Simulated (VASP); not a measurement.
# LaSi2Ir2 (I4/mmm) in VASP: single point with PBEsol

Aim: the single point of LaSi2Ir2 with PBEsol.

All numbers are computed with VASP 6.6.1; they aren't measurements. Logs are shortened: lines on timing, memory, paths and dates and some standing lists are left out, and cuts for length are marked.

### Step 1. The cell of the first run

Symmetry: I4/mmm, No. 139, tetragonal system. The conventional cell has a = 4.112 Å, b = 4.112 Å, c = 10.223 Å, α = 90.00°, β = 90.00°, γ = 90.00°. Within 4.2 Å of La (site symmetry 4/mmm) lie 10 Si at 3.18 to 3.82 Å and 8 Ir at 3.28 Å and 4 La at 4.11 Å. Si (site symmetry 4mm) has 4 Ir at 2.41 Å and 1 Si at 2.59 Å and 4 La at 3.18 Å within 3.2 Å. Within 3.3 Å of Ir (site symmetry -4m2) lie 4 Si at 2.41 Å and 4 Ir at 2.91 Å and 4 La at 3.28 Å.

### Step 2. Single point, PBEsol

The input, POSCAR:

```
LaSi2Ir2
1.0
   -2.0559314645      2.0559314645      5.1117316857
    2.0559314645     -2.0559314645      5.1117316857
    2.0559314645      2.0559314645     -5.1117316857
La Si Ir
1 2 2
Direct
    0.0000000000      0.0000000000      0.0000000000
    0.3733154247      0.3733154247      0.0000000000
    0.6266845753      0.6266845753      0.0000000000
    0.7500000000      0.2500000000      0.5000000000
    0.2500000000      0.7500000000      0.5000000000
```

The input, INCAR.step1:

```
SYSTEM = LaSi2Ir2
ALGO     = Fast           ! electronic algorithm
EDIFF    = 1E-6           ! SCF threshold, eV
ENCUT    = 520            ! plane-wave cutoff, eV
GGA      = PS             ! functional
ISIF     = 2              ! what is computed and relaxed
ISMEAR   = 0              ! smearing method
LASPH    = .TRUE.         ! aspherical terms in the spheres
LCHARG   = .TRUE.         ! write CHGCAR
LMAXMIX  = 6              ! l up to which the mixer works
LREAL    = .FALSE.        ! projectors in reciprocal space
LWAVE    = .FALSE.        ! write WAVECAR
NBANDS   = 26             ! bands
NELM     = 60             ! most SCF steps
PREC     = Accurate       ! precision mode
SIGMA    = 0.1            ! smearing width, eV
```

The input, KPOINTS.step1:

```
k-points
0
G
  10 10 10
  0 0 0
```

The input, INCAR.step2:

```
SYSTEM = LaSi2Ir2
ALGO     = Fast           ! electronic algorithm
EDIFF    = 1E-6           ! SCF threshold, eV
ENCUT    = 520            ! plane-wave cutoff, eV
GGA      = PS             ! functional
ICHARG   = 11             ! starting density
ISIF     = 2              ! what is computed and relaxed
ISMEAR   = -5             ! smearing method
LASPH    = .TRUE.         ! aspherical terms in the spheres
LCHARG   = .FALSE.        ! write CHGCAR
LMAXMIX  = 6              ! l up to which the mixer works
LORBIT   = 10             ! projections on sites
LREAL    = .FALSE.        ! projectors in reciprocal space
LWAVE    = .FALSE.        ! write WAVECAR
NBANDS   = 26             ! bands
NEDOS    = 2001           ! points of the DOS
NELM     = 60             ! most SCF steps
PREC     = Accurate       ! precision mode
SIGMA    = 0.1            ! smearing width, eV
```

The input, KPOINTS.step2:

```
k-points
0
G
  15 15 15
  0 0 0
```

Potentials or basis: VASP PAW PBE potentials, release 64 (La, Si, Ir).

Started as:

```sh
> cat potpaw_PBE.64/La/POTCAR potpaw_PBE.64/Si/POTCAR potpaw_PBE.64/Ir/POTCAR > POTCAR
> cp INCAR.step1 INCAR
> cp KPOINTS.step1 KPOINTS
> mpirun -np 1 vasp_std > vasp.out
> cp INCAR.step2 INCAR
> cp KPOINTS.step2 KPOINTS
> mpirun -np 1 vasp_std > vasp.out
```

OUTCAR:

```text
SYSTEM = LaSi2Ir2
   EDIFF = 1E-6
   ENCUT = 520
   GGA = PS
   ICHARG = 11
   ISIF = 2
   ISMEAR = -5
   LASPH = .TRUE.
   LORBIT = 10
   LREAL = .FALSE.
   NELM = 60
   PREC = Accurate

 ion  position               nearest neighbor table
   1  0.000  0.000  0.000-   3 3.18   3 3.18   3 3.18   2 3.18   3 3.18   2 3.18   2 3.18   2 3.18
                             4 3.28   5 3.28   5 3.28   4 3.28   4 3.28   4 3.28   5 3.28   5 3.28
   2  0.373  0.373  0.000-   4 2.41   5 2.41   5 2.41   4 2.41   3 2.59   1 3.18   1 3.18   1 3.18
                             1 3.18
   3  0.627  0.627  0.000-   5 2.41   4 2.41   4 2.41   5 2.41   2 2.59   1 3.18   1 3.18   1 3.18
                             1 3.18
   4  0.750  0.250  0.500-   2 2.41   3 2.41   2 2.41   3 2.41   5 2.91   5 2.91   5 2.91   5 2.91
                             1 3.28   1 3.28   1 3.28   1 3.28
   5  0.250  0.750  0.500-   2 2.41   3 2.41   2 2.41   3 2.41   4 2.91   4 2.91   4 2.91   4 2.91
                             1 3.28   1 3.28   1 3.28   1 3.28

  LATTYP: Found a body centered tetragonal cell.
 ALAT       =     4.1118629290
 C/A-ratio  =     2.4863337003

  Lattice vectors:

 A1 = (  -2.0559314645,   2.0559314645,   5.1117316857)
 A2 = (   2.0559314645,  -2.0559314645,   5.1117316857)
 A3 = (   2.0559314645,   2.0559314645,  -5.1117316857)

Analysis of symmetry for initial positions (statically):
=====================================================================
 Subroutine PRICEL returns:
 Original cell was already a primitive cell.

 Routine SETGRP: Setting up the symmetry group for a
 body centered tetragonal supercell.

 Subroutine GETGRP returns: Found 16 space group operations
 (whereof 16 operations were pure point group operations)
 out of a pool of 16 trial point group operations.

The static configuration has the point symmetry D_4h.

Analysis of symmetry for dynamics (positions and initial velocities):
=====================================================================
 Subroutine PRICEL returns:
 Original cell was already a primitive cell.

 Routine SETGRP: Setting up the symmetry group for a
 body centered tetragonal supercell.

 Subroutine GETGRP returns: Found 16 space group operations
 (whereof 16 operations were pure point group operations)
 out of a pool of 16 trial point group operations.

The dynamic configuration has the point symmetry D_4h.

 Subroutine INISYM returns: Found 16 space group operations
 (whereof 16 operations are pure point group operations),
 and found     1 'primitive' translations

----------------------------------------------------------------------------------------

                                     Primitive cell

  volume of cell :      86.4262

  direct lattice vectors                    reciprocal lattice vectors
    -2.055931464  2.055931464  5.111731686     0.000000000  0.243198768  0.097814211
     2.055931464 -2.055931464  5.111731686     0.243198768  0.000000000  0.097814211
     2.055931464  2.055931464 -5.111731686     0.243198768  0.243198768  0.000000000

  length of vectors
     5.880774541  5.880774541  5.880774541     0.262132144  0.262132144  0.343934997

  position of ions in fractional coordinates (direct lattice)
     0.000000000  0.000000000  0.000000000
     0.373315425  0.373315425  0.000000000
     0.626684575  0.626684575  0.000000000
     0.750000000  0.250000000  0.500000000
     0.250000000  0.750000000  0.500000000

  ion indices of the primitive-cell ions
   primitive index   ion index
                 1           1
                 2           2
                 3           3
                 4           4
                 5           5

----------------------------------------------------------------------------------------

 KPOINTS: k-points

Automatic generation of k-mesh.
 Grid dimensions read from file:
 generate k-points for:   15   15   15

 Generating k-lattice:

  Cartesian coordinates                     Fractional coordinates (reciprocal lattice)
     0.000000000  0.016213251  0.006520947     0.066666667 -0.000000000  0.000000000
     0.016213251  0.000000000  0.006520947    -0.000000000  0.066666667  0.000000000
     0.016213251  0.016213251  0.000000000     0.000000000  0.000000000  0.066666667

  Length of vectors
     0.017475476  0.017475476  0.022929000

  Shift w.r.t. Gamma in fractional coordinates (k-lattice)
     0.000000000  0.000000000  0.000000000

 TETIRR: Found   4311 inequivalent tetrahedra from    20250

 Subroutine IBZKPT returns following result:
 ===========================================

 Found    288 irreducible k-points:

 Following reciprocal coordinates:
            Coordinates               Weight
  0.000000  0.000000  0.000000      1.000000
  0.066667 -0.000000  0.000000      8.000000
  0.133333 -0.000000  0.000000      8.000000
  0.200000 -0.000000  0.000000      8.000000
  0.266667 -0.000000  0.000000      8.000000
  0.333333 -0.000000  0.000000      8.000000
[... 16 lines left out ...]
  0.133333  0.133333  0.000000      8.000000
  0.200000  0.133333  0.000000     16.000000
 [... further k-points ...]
   k-points           NKPTS =    288   k-points in BZ     NKDIM =    288   number of bands    NBANDS=     26
   number of dos      NEDOS =   2001   number of ions     NIONS =      5
   total plane-waves  NPLWV = 110592
   dimension x,y,z NGX =    48 NGY =   48 NGZ =   48
   dimension x,y,z NGXF=    96 NGYF=   96 NGZF=   96
   ions per type =               1   2   2
   NGX,Y,Z   is equivalent  to a cutoff of  13.57, 13.57, 13.57 a.u.
   NGXF,Y,Z  is equivalent  to a cutoff of  27.14, 27.14, 27.14 a.u.
 SYSTEM =  LaSi2Ir2
   PREC   = accura    normal or accurate (medium, high low for compatibility)
   ISTART =      0    job   : 0-new  1-cont  2-samecut
   ICHARG =     11    charge: 1-file 2-atom 10-const
   ISPIN  =      1    spin polarized calculation?
   LNONCOLLINEAR =      F non collinear calculations
   LSORBIT =      F    spin-orbit coupling
   LASPH  =      T    aspherical Exc in radial PAW
   ENCUT  =  520.0 eV  38.22 Ry    6.18 a.u.  10.93 10.93 10.93*2*pi/ulx,y,z
   NELM   =     60;   NELMIN=  2; NELMDL=  0     # of ELM steps
   EDIFF  = 0.1E-05   stopping-criterion for ELM
   LREAL  =      F    real-space projection
   EDIFFG = 0.1E-04   stopping-criterion for IOM
   NSW    =      0    number of steps for IOM
   IBRION =     -1    ionic relax: 0-MD 1-quasi-New 2-CG
   NFREE  =      0    steps in history (QN), initial steepest desc. (CG)
   ISIF   =      2    stress and relaxation
   ISYM   =      2    0-nonsym 1-usesym 2-fastsym
   POTIM  = 0.5000    time-step for ionic-motion
   TEBEG  =    0.0;   TEEND  =   0.0 temperature during run
   PSTRESS=    0.0 pullay stress
   NELECT =      37.0000    total number of electrons
   NUPDOWN=      -1.0000    fix difference up-down
   EMIN   =  10.00;   EMAX   =-10.00  energy-range for DOS
   EFERMI =   0.00;   METHOD = LEGACY
   ISMEAR =    -5;   SIGMA  =   0.10  broadening in eV -4-tet -1-fermi 0-gaus
   EFERMI_NEDOS =   21; number of points for ismear=-14 and -15
   IALGO  =     68    algorithm
   IMIX   =      4    mixing-type and parameters
     AMIX     =   0.40;   BMIX     =  1.00
     AMIX_MAG =   1.60;   BMIX_MAG =  1.00
  volume/ion in A,a.u.               =      17.29       116.65
  Fermi-wavevector in a.u.,A,eV,Ry     =   1.233844  2.331627 20.713120  1.522371
  Thomas-Fermi vector in A             =   2.368558
   LORBIT       =     10    0 simple, 1 ext, 2 COOP (PROOUT), +10 PAW based schemes
   GGA     = PS    functional components
   LHFCALC =     F    Hartree Fock is set to
   AEXX    =    0.0000 exact exchange contribution
   IVDW    =     0    specifies the selected vdW correction
   LEPSILON=     F    determine dielectric tensor
   LRPA    =     F    only Hartree local field effects (RPA)
 non-spin polarized calculation
 RMM-DIIS sequential band-by-band and
 Fermi weights with tetrahedron method with Bloechl corrections
  energy-cutoff  :      520.00
  volume of cell :       86.43
 maximum number of plane-waves:      2351
 NGX is ok and might be reduce to    48

 number of electron      37.0000001 magnetization

 Free energy of the ion-electron system (eV)
  ---------------------------------------------------
  ext. energy  EPLUGINS =         0.00000000
  ---------------------------------------------------
  free energy    TOTEN  =       -41.88305859 eV

  energy without entropy =      -41.88305859  energy(sigma->0) =      -41.88305859

 E-fermi :   9.8770     XC(G=0): -11.9517

 val. band max:        9.9278347107   @ k =  -0.3333   0.3333   0.3333
 cond. band min:       9.8825661760   @ k =  -0.4667   0.0667  -0.0000
 fundamental gap:     -0.0452685347
 Fermi energy:         9.8770185824

 k-point     1 :       0.0000    0.0000    0.0000
  band No.  band energies     occupation
      1     -22.1903      2.00000
      2      -6.1312      2.00000
      3      -5.9429      2.00000
      4      -5.9429      2.00000
      5      -1.5300      2.00000
      6       1.2956      2.00000
[... 18 lines left out ...]
     25      12.7125      0.00000
     26      12.8873      0.00000

 k-point     2 :       0.0667   -0.0000    0.0000
  band No.  band energies     occupation
      1     -22.1890      2.00000
      2      -6.1314      2.00000
      3      -5.9717      2.00000
      4      -5.9398      2.00000
      5      -1.4619      2.00000
      6       1.2989      2.00000
[... 18 lines left out ...]
     25      12.7178      0.00000
[... 608 lines left out ...]
     25      12.7445      0.00000
     26      12.8511      0.00000

 k-point    24 :       0.2000    0.1333    0.0000
  band No.  band energies     occupation
      1     -22.1748      2.00000
      2      -6.1715      2.00000
      3      -6.1162      2.00000
      4      -6.0038      2.00000
      5      -0.6898      2.00000
      6       1.2383      2.00000
[... 18 lines left out ...]
     25      12.7389      0.00000
     26      12.8008      0.00000

 [... further k-points ...]
[... 5 lines left out ...]
  --------------------------------------------------------------------------------------
  -------------------------------------------------------------------------------------
  Total       -0.2736776     -0.2736776      0.2217142      0.0000000     -0.0000000      0.0000000
  in kB       -5.0734633     -5.0734633      4.1101603      0.0000000     -0.0000000      0.0000000
  external PRESSURE =      -2.0122554 kB  Pullay stress =       0.0000000 kB

 VOLUME and BASIS-vectors are now :
 -----------------------------------------------------------------------------
  energy-cutoff  :      520.00
  volume of cell :       86.43
      direct lattice vectors                 reciprocal lattice vectors
    -2.055931464  2.055931464  5.111731686     0.000000000  0.243198768  0.097814211
     2.055931464 -2.055931464  5.111731686     0.243198768  0.000000000  0.097814211
     2.055931464  2.055931464 -5.111731686     0.243198768  0.243198768  0.000000000

 POSITION                                       TOTAL-FORCE (eV/Angst)
 -----------------------------------------------------------------------------------
      0.00000      0.00000      0.00000        -0.000000     -0.000000      0.000000
      0.00000      0.00000      3.81658         0.000000      0.000000      0.007566
      0.00000      0.00000      6.40689        -0.000000     -0.000000     -0.007566
      0.00000      2.05593      2.55587        -0.000000     -0.000000      0.000000
      2.05593      0.00000      2.55587        -0.000000     -0.000000     -0.000000
 -----------------------------------------------------------------------------------
    total drift:                                0.000000     -0.000000      0.000000

  FREE ENERGIE OF THE ION-ELECTRON SYSTEM (eV)
  ---------------------------------------------------
  free  energy   TOTEN  =       -41.8830585945 eV

  energy  without entropy=      -41.8830585945  energy(sigma->0) =      -41.88305859

 total charge

# of ion       s       p       d       f       tot
--------------------------------------------------
    1        2.039   5.647   0.773   0.153   8.612
    2        0.741   0.899   0.000   0.000   1.640
    3        0.741   0.899   0.000   0.000   1.640
    4        0.666   0.704   7.171   0.000   8.541
    5        0.666   0.704   7.171   0.000   8.541
--------------------------------------------------
tot          4.853   8.853  15.114   0.153  28.973
```

Wall time 85 min (1 thread of AMD EPYC 9R45 (Zen 5), shared host); peak memory 0.87 GiB.

What came out:

| Item | Value |
| --- | --- |
| Valence electrons inside the program's atomic spheres | La 8.61; Si 1.64; Ir 8.54 |

Caveat: the PAW data sets were made with another functional, which shifts forces and pressure a little; spin-orbit coupling is left out, which moves the levels of the heavy elements.
